The target is a mean miss of 26 % or less over two quantities of face-centred cubic iridium, the bulk modulus B₀ and its pressure derivative B₀′. That suffices because the measured derivative is itself uncertain by 26 %; the modulus, known to 4 %, is also judged alone. The values come from "Osmium has the Lowest Experimentally Determined Compressibility" (2002, doi:10.1103/PhysRevLett.88.135701), where powder in argon was compressed to 55 GPa and the zero-pressure volume was held at an earlier measured value in the fit.

| quantity, as the paper describes it | measured | unit | conditions | method | source |
| --- | --- | --- | --- | --- | --- |
| bulk modulus: B0, third-order Birch-Murnaghan fit, V0 fixed | 383 ± 14 | GPa | room temperature | diamond-anvil cell x-ray diffraction | this paper |
| bulk modulus derivative: B0', third-order Birch-Murnaghan fit | 3.1 ± 0.8 | – | room temperature | diamond-anvil cell x-ray diffraction | this paper |

At every rung VASP computes seven volumes, and the same third-order Birch–Murnaghan form is fitted. The nuclei are static and spin-orbit coupling is left out.

The climb starts with the lightest settings, PBE on an 8×8×8 mesh with a 300 eV cutoff. It gives 345.1 GPa and 5.13, a mean miss of about 38 %, and fails. LDA binds more strongly and should cure the softness; from here on the mesh is 16×16×16 and the cutoff 600 eV.

LDA gives 403.1 GPa and 5.06, a mean miss of about 34 %, and fails. The crystal is now too stiff, which a gradient correction should undo.

PBE at full settings overdoes it: 348.5 GPa and 5.15, a mean miss of about 37 %. The first rung lay only 3.4 GPa lower, so mesh and cutoff do not explain the softness. PBEsol, designed for the lattices of solids, should land in between.

It does, with 388.3 GPa, inside the measured error. The derivative, 5.09, keeps the mean miss at about 33 %. The last rung tries another cure for PBE, the extra attraction of D3(BJ).

That gives 374.8 GPa, also inside the error, and 5.11. The mean miss is about 34 %, and the target is still not met.

| quantity | level | computed | measured | computed − measured | CPU time in min (processor) |
| --- | --- | --- | --- | --- | --- |
| bulk modulus B₀ (GPa) | PBE, coarse k mesh, 300 eV (equation of state) | 345.1 | 383 ± 14 | −37.9 (−9.9 %) | 0.2 (Xeon 8488C) |
|  | LDA (equation of state) | 403.1 |  | +20.1 (+5.3 %) | 1.3 (EPYC 9R45) |
|  | PBE (equation of state) | 348.5 |  | −34.5 (−9.0 %) | 0.72 (Xeon 6975P) |
|  | PBE+D3(BJ) (equation of state) | 374.8 |  | −8.2 (−2.1 %) | 1.3 (EPYC 9R45) |
|  | PBEsol (equation of state) | 388.3 |  | +5.3 (+1.4 %) | 1.2 (Xeon 6975P) |
| pressure derivative of bulk modulus | PBE, coarse k mesh, 300 eV | 5.13 | 3.1 ± 0.8 | +2.03 (+65.5 %) | 0.2 (Xeon 8488C) |
|  | LDA | 5.06 |  | +1.96 (+63.3 %) | 1.3 (EPYC 9R45) |
|  | PBE | 5.15 |  | +2.05 (+66.0 %) | 0.72 (Xeon 6975P) |
|  | PBEsol | 5.09 |  | +1.99 (+64.1 %) | 1.2 (Xeon 6975P) |
|  | PBE+D3(BJ) | 5.11 |  | +2.01 (+64.9 %) | 1.3 (EPYC 9R45) |

One of the seven points of the last rung follows. `GGA = PE` with `IVDW = 12` selects the level, and `ISIF = 2` holds the cell fixed. The last `DAV` line shows the energy settled below `EDIFF`. The fit uses the closing table, where pressure falls from 7.93 to −7.09 GPa across the equilibrium volume. Each whole fit took under two minutes of CPU time.

The input:

```
=== INCAR ===
PREC     = Accurate       # precision mode
ENCUT    = 600            # plane-wave cutoff, eV
EDIFF    = 1E-7           # SCF threshold, eV
ISMEAR   = 1              # smearing method
SIGMA    = 0.1            # smearing width, eV
LREAL    = F              # projectors in reciprocal space
LASPH    = T              # aspherical terms in the spheres
NELM     = 80             # most SCF steps
ALGO     = Normal         # electronic algorithm
ISIF     = 2              # what is computed and relaxed
LWAVE    = F              # write WAVECAR
LCHARG   = F              # write CHGCAR
GGA      = PE             # functional
IVDW     = 12             # dispersion correction
IBRION   = 2              # ionic algorithm
NSW      = 40             # ionic steps
EDIFFG   = -0.01          # ionic threshold
=== KPOINTS ===
Automatic mesh
0
Gamma
  16 16 16
=== POSCAR ===
Ir
1.0
    0.0000000000      1.9219607553      1.9219607553
    1.9219607553      0.0000000000      1.9219607553
    1.9219607553      1.9219607553      0.0000000000
  Ir
     1
Direct
     0.0000000000000000    0.0000000000000000    0.0000000000000000
=== PAW datasets ===
Ir (PBE set)
[the cell comes from an earlier relaxation]
```

Run as:

```
mpirun -np 1 vasp_std > vasp.out
```

Output ([...] marks what is left out):

```
--- OSZICAR ---
N       E                     dE             d eps       ncg     rms          rms(c)
[...]
DAV:  11    -0.883254158849E+01   -0.52043E-06   -0.70615E-07  3176   0.121E-02    0.704E-04
DAV:  12    -0.883254159966E+01   -0.11171E-07   -0.68351E-09  1696   0.894E-04
   1 F= -.95648417E+01 E0= -.95647374E+01  d E =-.956484E+01
--- OUTCAR ---
 Subroutine INISYM returns: Found 48 space group operations
 Found    145 irreducible k-points:
   k-points           NKPTS =    145   k-points in BZ     NKDIM =    145   number of bands    NBANDS=      8
[...]
  in kB      -0.43588    -0.43588    -0.43588     0.00000     0.00000     0.00000
  external pressure =       -0.44 kB  Pullay stress =        0.00 kB
[...]
 VOLUME and BASIS-vectors are now :
  energy-cutoff  :      600.00
  volume of cell :       14.20
      direct lattice vectors                 reciprocal lattice vectors
     0.000000000  1.921960755  1.921960755    -0.260150994  0.260150994  0.260150994
     1.921960755  0.000000000  1.921960755     0.260150994 -0.260150994  0.260150994
     1.921960755  1.921960755  0.000000000     0.260150994  0.260150994 -0.260150994
[...]
 POSITION                                       TOTAL-FORCE (eV/Angst)
      0.00000      0.00000      0.00000         0.000000      0.000000      0.000000
[...]
  FREE ENERGIE OF THE ION-ELECTRON SYSTEM (eV)
  free  energy   TOTEN  =        -9.5648417473 eV
  energy  without entropy=       -9.5645286996  energy(sigma->0) =       -9.56473740
[...]
 reached required accuracy - stopping structural energy minimisation
[...]
[table of the fit, gathered from the runs at each volume]
  V (A^3/cell)   E(sigma->0) (eV)   P (GPa)
      13.3472        -9.497303     27.10
      13.6312        -9.536098     16.93
      13.9152        -9.557929      7.93
      14.1992        -9.564737     -0.04
      14.4832        -9.558248     -7.09
      14.7672        -9.539998    -13.33
      15.0511        -9.511356    -18.84
```

The run used 11 s of wall time (11 s of CPU time) on 1 MPI rank of AMD EPYC 9R45 96, shared host; peak memory 0.14 GiB.

What remains is the derivative. All levels agree within 0.09 and lie about 2 above experiment, roughly 2.5 times its stated error, so this teaches nothing about functionals. The paper's own LDA calculation (full-potential LMTO) gives 4.8, and its measured derivatives for osmium and ruthenium also fall below its calculated ones. The paper found that other fit forms changed little. Its ruby pressure scale remains a suspect, although ruby and argon pressures agreed well: for diamond, the paper reports that the derivative depends strongly on that scale, while the modulus does not. Uneven stress in the cell is a conjecture; the paper reports it as small for osmium and gives no such check for iridium. The computed points above reach only 27 GPa; smaller volumes would test the effect of range, though range alone is unlikely to account for a gap of 2.

The two fitted numbers are also coupled. In the paper's equation, a derivative of 5.1 with the same pressure at the top of the range needs a modulus of roughly 340 GPa. One ultrasonic value for room temperature, recalled, is 355 GPa (adiabatic, so roughly 1 % above the isothermal one); against it, before any thermal softening of the computed values, PBE would be 2 % low (3 % with the coarse settings), and PBE+D3(BJ), PBEsol and LDA 6, 9 and 14 % high. The paper also cites an earlier measurement of 306 ± 23 GPa, which it considers low, and a value of 355 GPa that is only an estimate from the trend in cohesive energies. Refitting its data with the derivative held near 5 would show how far 383 GPa stands.

The computed moduli follow the cell volumes, which miss the measured one by −1.5 % (LDA), −1.1 % (AM05, present only as a relaxed cell), −0.3 % (PBEsol), +0.4 % (PBE+D3(BJ)), +2.7 % (PBE) and +2.8 % (coarse PBE). This supports what the paper gives as part of the reason for its own high LDA modulus of 402.7 GPa, an equilibrium volume that is too small. Its other suspect, missing spin-orbit coupling, is untested here. Softening at room temperature, roughly 1 to 5 % as a general estimate not computed here, could bring LDA inside the error and carry PBE+D3(BJ) out of it, so these two and PBEsol are not ranked.

An RPBE relaxation was planned but did not finish in time.

No level meets the target, because every one puts the derivative near 5.1 against a measured 3.1 ± 0.8. For the modulus alone, PBEsol and PBE+D3(BJ) agree with this measurement as computed, while PBE lies 9.0 % below it. That verdict rests on a measured modulus coupled to a low derivative: against the recalled ultrasonic value, PBE as computed lies closer than either, although softening in the upper half of the range given above would put PBE+D3(BJ) nearer again.

1 further measured value of the paper is not compared: no like quantity was computed, the conditions lie outside the computed range, the units could not be converted, or the value follows from others.

Results with r2SCAN are not shown here.
